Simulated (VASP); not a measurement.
# Li (Im-3m) in VASP: single point with PBE

Aim: the single point of Li with PBE.

Everything below comes from runs of VASP 6.6.1. Logs are shortened: lines on timing, memory, paths and dates and some standing lists are left out, and cuts for length are marked.

## Step 1: Starting point

Symmetry: Im-3m, No. 229, cubic system. The conventional cell has a = 3.445 Å, b = 3.445 Å, c = 3.445 Å, α = 90.00°, β = 90.00°, γ = 90.00°. Li (site symmetry m-3m) is surrounded by 8 Li at 2.98 Å.

## Step 2: Single point, PBE

INCAR reads:

```
ALGO = Normal ; EDIFF = 1E-6
ENCUT = 520 ; GGA = PE
ISIF = 2 ; ISMEAR = -1
LASPH = True ; LCHARG = False
LREAL = False ; LWAVE = False
NBANDS = 8 ; NELM = 100
PREC = Accurate ; SIGMA = 0.1
```

KPOINTS reads:

```
k-points
0
Gamma
  14 14 14
```

POSCAR reads:

```
Li
1.0
   -1.7226750000      1.7226750000      1.7226750000
    1.7226750000     -1.7226750000      1.7226750000
    1.7226750000      1.7226750000     -1.7226750000
Li
1
Direct
    0.0000000000      0.0000000000      0.0000000000
```

Potentials or basis: VASP PAW PBE potentials, release 64 (Li_sv).

Run with:

```console
> cat potpaw_PBE.64/Li_sv/POTCAR > POTCAR
> mpirun -np 1 vasp_std > vasp.out
```

OUTCAR:

```text
EDIFF = 1E-6
   ENCUT = 520
   GGA = PE
   ISIF = 2
   ISMEAR = -1
   LASPH = True
   LREAL = False
   NELM = 100
   PREC = Accurate

 ion  position               nearest neighbor table
   1  0.000  0.000  0.000-

  LATTYP: Found a body centered cubic cell.
 ALAT       =     3.4453500000

  Lattice vectors:

 A1 = (  -1.7226750000,   1.7226750000,   1.7226750000)
 A2 = (   1.7226750000,  -1.7226750000,   1.7226750000)
 A3 = (   1.7226750000,   1.7226750000,  -1.7226750000)

Analysis of symmetry for initial positions (statically):
=====================================================================
 Subroutine PRICEL returns:
 Original cell was already a primitive cell.

 Routine SETGRP: Setting up the symmetry group for a
 body centered cubic supercell.

 Subroutine GETGRP returns: Found 48 space group operations
 (whereof 48 operations were pure point group operations)
 out of a pool of 48 trial point group operations.

The static configuration has the point symmetry O_h .

Analysis of symmetry for dynamics (positions and initial velocities):
=====================================================================
 Subroutine PRICEL returns:
 Original cell was already a primitive cell.

 Routine SETGRP: Setting up the symmetry group for a
 body centered cubic supercell.

 Subroutine GETGRP returns: Found 48 space group operations
 (whereof 48 operations were pure point group operations)
 out of a pool of 48 trial point group operations.

The dynamic configuration has the point symmetry O_h .

 Subroutine INISYM returns: Found 48 space group operations
 (whereof 48 operations are pure point group operations),
 and found     1 'primitive' translations

----------------------------------------------------------------------------------------

                                     Primitive cell

  volume of cell :      20.4489

  direct lattice vectors                    reciprocal lattice vectors
    -1.722675000  1.722675000  1.722675000     0.000000000  0.290246274  0.290246274
     1.722675000 -1.722675000  1.722675000     0.290246274  0.000000000  0.290246274
     1.722675000  1.722675000 -1.722675000     0.290246274  0.290246274  0.000000000

  length of vectors
     2.983760625  2.983760625  2.983760625     0.410470217  0.410470217  0.410470217

  position of ions in fractional coordinates (direct lattice)
     0.000000000  0.000000000  0.000000000

  ion indices of the primitive-cell ions
   primitive index   ion index
                 1           1

----------------------------------------------------------------------------------------

 KPOINTS: k-points

Automatic generation of k-mesh.
 Grid dimensions read from file:
 generate k-points for:   14   14   14

 Generating k-lattice:

  Cartesian coordinates                     Fractional coordinates (reciprocal lattice)
     0.000000000  0.020731877  0.020731877     0.071428571  0.000000000  0.000000000
     0.020731877  0.000000000  0.020731877     0.000000000  0.071428571  0.000000000
     0.020731877  0.020731877  0.000000000     0.000000000  0.000000000  0.071428571

  Length of vectors
     0.029319301  0.029319301  0.029319301

  Shift w.r.t. Gamma in fractional coordinates (k-lattice)
     0.000000000  0.000000000  0.000000000

 Subroutine IBZKPT returns following result:
 ===========================================

 Found    104 irreducible k-points:

 Following reciprocal coordinates:
            Coordinates               Weight
  0.000000  0.000000  0.000000      1.000000
  0.071429  0.000000  0.000000     12.000000
  0.142857  0.000000  0.000000     12.000000
  0.214286  0.000000  0.000000     12.000000
  0.285714  0.000000  0.000000     12.000000
  0.357143  0.000000  0.000000     12.000000
[... 16 lines left out ...]
  0.285714  0.285714  0.000000     24.000000
  0.357143  0.285714 -0.000000     24.000000
 [... further k-points ...]
   k-points           NKPTS =    104   k-points in BZ     NKDIM =    104   number of bands    NBANDS=      8
   number of dos      NEDOS =    301   number of ions     NIONS =      1
   total plane-waves  NPLWV =  13824
   dimension x,y,z NGX =    24 NGY =   24 NGZ =   24
   dimension x,y,z NGXF=    48 NGYF=   48 NGZF=   48
   ions per type =               1
   NGX,Y,Z   is equivalent  to a cutoff of  13.37, 13.37, 13.37 a.u.
   NGXF,Y,Z  is equivalent  to a cutoff of  26.74, 26.74, 26.74 a.u.
 SYSTEM =  unknown system
   PREC   = accura    normal or accurate (medium, high low for compatibility)
   ISTART =      0    job   : 0-new  1-cont  2-samecut
   ICHARG =      2    charge: 1-file 2-atom 10-const
   ISPIN  =      1    spin polarized calculation?
   LNONCOLLINEAR =      F non collinear calculations
   LSORBIT =      F    spin-orbit coupling
   LASPH  =      T    aspherical Exc in radial PAW
   ENCUT  =  520.0 eV  38.22 Ry    6.18 a.u.   5.55  5.55  5.55*2*pi/ulx,y,z
   NELM   =    100;   NELMIN=  2; NELMDL= -5     # of ELM steps
   EDIFF  = 0.1E-05   stopping-criterion for ELM
   LREAL  =      F    real-space projection
   EDIFFG = 0.1E-04   stopping-criterion for IOM
   NSW    =      0    number of steps for IOM
   IBRION =     -1    ionic relax: 0-MD 1-quasi-New 2-CG
   NFREE  =      0    steps in history (QN), initial steepest desc. (CG)
   ISIF   =      2    stress and relaxation
   ISYM   =      2    0-nonsym 1-usesym 2-fastsym
   POTIM  = 0.5000    time-step for ionic-motion
   TEBEG  =    0.0;   TEEND  =   0.0 temperature during run
   PSTRESS=    0.0 pullay stress
   NELECT =       3.0000    total number of electrons
   NUPDOWN=      -1.0000    fix difference up-down
   EMIN   =  10.00;   EMAX   =-10.00  energy-range for DOS
   EFERMI =   0.00;   METHOD = LEGACY
   ISMEAR =    -1;   SIGMA  =   0.10  broadening in eV -4-tet -1-fermi 0-gaus
   EFERMI_NEDOS =   21; number of points for ismear=-14 and -15
   IALGO  =     38    algorithm
   IMIX   =      4    mixing-type and parameters
     AMIX     =   0.40;   BMIX     =  1.00
     AMIX_MAG =   1.60;   BMIX_MAG =  1.00
  volume/ion in A,a.u.               =      20.45       138.00
  Fermi-wavevector in a.u.,A,eV,Ry     =   0.863426  1.631639 10.143209  0.745505
  Thomas-Fermi vector in A             =   1.981374
   LORBIT       =      0    0 simple, 1 ext, 2 COOP (PROOUT), +10 PAW based schemes
   GGA     = PE    functional components
   LHFCALC =     F    Hartree Fock is set to
   AEXX    =    0.0000 exact exchange contribution
   IVDW    =     0    specifies the selected vdW correction
   LEPSILON=     F    determine dielectric tensor
   LRPA    =     F    only Hartree local field effects (RPA)
 non-spin polarized calculation
  energy-cutoff  :      520.00
  volume of cell :       20.45
 maximum number of plane-waves:       586
 NGX is ok and might be reduce to    24
   NGX = 11   NGY = 11   NGZ = 11

 number of electron       2.9999998 magnetization

 Free energy of the ion-electron system (eV)
  ---------------------------------------------------
  ext. energy  EPLUGINS =         0.00000000
  ---------------------------------------------------
  free energy    TOTEN  =        -1.91217594 eV

  energy without entropy =       -1.89539129  energy(sigma->0) =       -1.90378362

 E-fermi :   0.5885     XC(G=0):  -7.0227

 val. band max:        0.5827203697   @ k =   0.2857   0.2143   0.0000
 cond. band min:       0.6130560053   @ k =  -0.3571   0.4286   0.1429
 fundamental gap:      0.0303356356
 Fermi energy:         0.5885299208

 k-point     1 :       0.0000    0.0000    0.0000
  band No.  band energies     occupation
      1     -45.9424      2.00000
      2      -2.9478      2.00000
      3      15.1145      0.00000
      4      15.1145      0.00000
      5      15.1145      0.00000
      6      19.8676      0.00000
      7      19.8678      0.00000
      8      19.8678      0.00000

 k-point     2 :       0.0714    0.0000    0.0000
  band No.  band energies     occupation
      1     -45.9415      2.00000
      2      -2.8515      2.00000
      3      14.4604      0.00000
      4      14.6406      0.00000
      5      14.9469      0.00000
      6      18.5147      0.00000
      7      18.7226      0.00000
      8      20.0191      0.00000

 k-point     3 :       0.1429    0.0000    0.0000
  band No.  band energies     occupation
      1     -45.9389      2.00000
      2      -2.5627      2.00000
      3      12.6307      0.00000
      4      13.6947      0.00000
      5      14.4833      0.00000
      6      17.3551      0.00000
      7      17.5336      0.00000
      8      19.6810      0.00000

 k-point     4 :       0.2143    0.0000    0.0000
  band No.  band energies     occupation
      1     -45.9351      2.00000
      2      -2.0813      2.00000
      3      10.3671      0.00000
      4      12.7478      0.00000
      5      13.8644      0.00000
      6      16.2100      0.00000
      7      17.2336      0.00000
      8      19.8927      0.00000

 k-point     5 :       0.2857    0.0000    0.0000
  band No.  band energies     occupation
      1     -45.9310      2.00000
      2      -1.4119      2.00000
      3       8.1613      0.00000
      4      11.9572      0.00000
      5      13.2592      0.00000
      6      15.3138      0.00000
      7      17.2316      0.00000
      8      20.5163      0.00000

 k-point     6 :       0.3571    0.0000    0.0000
  band No.  band energies     occupation
      1     -45.9271      2.00000
      2      -0.5761      1.99998
      3       6.1847      0.00000
      4      11.3746      0.00000
      5      12.7768      0.00000
      6      14.6720      0.00000
      7      17.3736      0.00000
      8      21.4292      0.00000

 k-point     7 :       0.4286    0.0000    0.0000
  band No.  band energies     occupation
      1     -45.9246      2.00000
      2       0.3291      1.86098
      3       4.5825      0.00000
      4      11.0197      0.00000
      5      12.4717      0.00000
      6      14.2865      0.00000
      7      17.5381      0.00000
      8      22.4647      0.00000

 k-point     8 :       0.5000    0.0000    0.0000
  band No.  band energies     occupation
      1     -45.9236      2.00000
      2       0.8478      0.13919
      3       3.8300      0.00000
      4      10.9007      0.00000
      5      12.3678      0.00000
      6      14.1580      0.00000
      7      17.6114      0.00000
      8      23.0644      0.00000

 k-point     9 :       0.0714    0.0714    0.0000
  band No.  band energies     occupation
      1     -45.9397      2.00000
      2      -2.6590      2.00000
      3      13.5618      0.00000
      4      13.6450      0.00000
      5      14.4229      0.00000
      6      17.7073      0.00000
      7      17.9735      0.00000
      8      19.7597      0.00000

 k-point    10 :       0.1429    0.0714   -0.0000
  band No.  band energies     occupation
      1     -45.9365      2.00000
      2      -2.2734      2.00000
      3      11.5272      0.00000
      4      12.6332      0.00000
      5      13.6924      0.00000
      6      17.2991      0.00000
      7      17.3496      0.00000
      8      19.8029      0.00000
[... 78 lines left out ...]
 k-point    18 :       0.3571    0.1429    0.0000
  band No.  band energies     occupation
      1     -45.9236      2.00000
      2       0.6668      0.62735
      3       4.6592      0.00000
      4       9.1253      0.00000
      5      11.4471      0.00000
      6      16.9447      0.00000
      7      18.4013      0.00000
      8      22.2073      0.00000

 k-point    19 :       0.4286    0.1429   -0.0000
  band No.  band energies     occupation
      1     -45.9228      2.00000
      2       1.2294      0.00329
      3       3.8691      0.00000
      4       9.0104      0.00000
      5      11.3429      0.00000
      6      16.8782      0.00000
      7      18.5816      0.00000
      8      22.7122      0.00000

 k-point    20 :       0.2143    0.2143    0.0000
  band No.  band energies     occupation
      1     -45.9262      2.00000
      2      -0.3483      1.99983
      3       6.8978      0.00000
      4       8.6837      0.00000
      5      11.7591      0.00000
      6      17.5825      0.00000
      7      18.3374      0.00000
      8      21.7867      0.00000

 k-point    21 :       0.2857    0.2143    0.0000
  band No.  band energies     occupation
      1     -45.9236      2.00000
      2       0.5827      1.02904
      3       5.3507      0.00000
      4       7.9787      0.00000
      5      11.4204      0.00000
      6      17.8478      0.00000
      7      18.8576      0.00000
      8      22.4324      0.00000

 k-point    22 :       0.3571    0.2143    0.0000
  band No.  band energies     occupation
      1     -45.9222      2.00000
      2       1.5073      0.00020
      3       4.0525      0.00000
      4       7.6817      0.00000
      5      11.2462      0.00000
      6      17.9384      0.00000
      7      19.5105      0.00000
      8      21.6293      0.00000

 k-point    23 :       0.2857    0.2857    0.0000
  band No.  band energies     occupation
      1     -45.9220      2.00000
      2       1.5868      0.00009
      3       4.2690      0.00000
      4       7.0851      0.00000
      5      11.2198      0.00000
      6      18.5896      0.00000
      7      19.3865      0.00000
      8      21.5214      0.00000

 k-point    24 :       0.3571    0.2857   -0.0000
  band No.  band energies     occupation
      1     -45.9214      2.00000
      2       2.3723      0.00000
      3       3.4278      0.00000
      4       6.8133      0.00000
      5      11.1520      0.00000
      6      18.9472      0.00000
      7      20.1100      0.00000
      8      20.3003      0.00000

 [... further k-points ...]

------------------------ aborting loop because EDIFF is reached ----------------------------------------

  FORCE on cell =-STRESS in cart. coord.  units (eV):
  Direction    XX          YY          ZZ          XY          YZ          ZX
  --------------------------------------------------------------------------------------
  -------------------------------------------------------------------------------------
  Total       -0.0216141     -0.0216141     -0.0216141     -0.0000000     -0.0000000     -0.0000000
  in kB       -1.6934716     -1.6934716     -1.6934716     -0.0000000     -0.0000000     -0.0000000
  external PRESSURE =      -1.6934716 kB  Pullay stress =       0.0000000 kB

 VOLUME and BASIS-vectors are now :
 -----------------------------------------------------------------------------
  energy-cutoff  :      520.00
  volume of cell :       20.45
      direct lattice vectors                 reciprocal lattice vectors
    -1.722675000  1.722675000  1.722675000     0.000000000  0.290246274  0.290246274
     1.722675000 -1.722675000  1.722675000     0.290246274  0.000000000  0.290246274
     1.722675000  1.722675000 -1.722675000     0.290246274  0.290246274  0.000000000

 POSITION                                       TOTAL-FORCE (eV/Angst)
 -----------------------------------------------------------------------------------
      0.00000      0.00000      0.00000        -0.000000      0.000000     -0.000000
 -----------------------------------------------------------------------------------
    total drift:                               -0.000000      0.000000     -0.000000

  FREE ENERGIE OF THE ION-ELECTRON SYSTEM (eV)
  ---------------------------------------------------
  free  energy   TOTEN  =        -1.9121759431 eV

  energy  without entropy=       -1.8953912928  energy(sigma->0) =       -1.90378362
```

It took 14 s on 1 thread of Intel Xeon 8259CL, shared host; peak memory 0.13 GiB.

What came out:

| Quantity | Value |
| --- | --- |
| Free energy | -1.9122 eV |
| Band gap on the k mesh | none (metal or under the smearing width) |

Caveat: the cutoff is under 1.25 times the usual one of these potentials, so pressure, stress and relaxed cells hold a basis-set (Pulay) error.
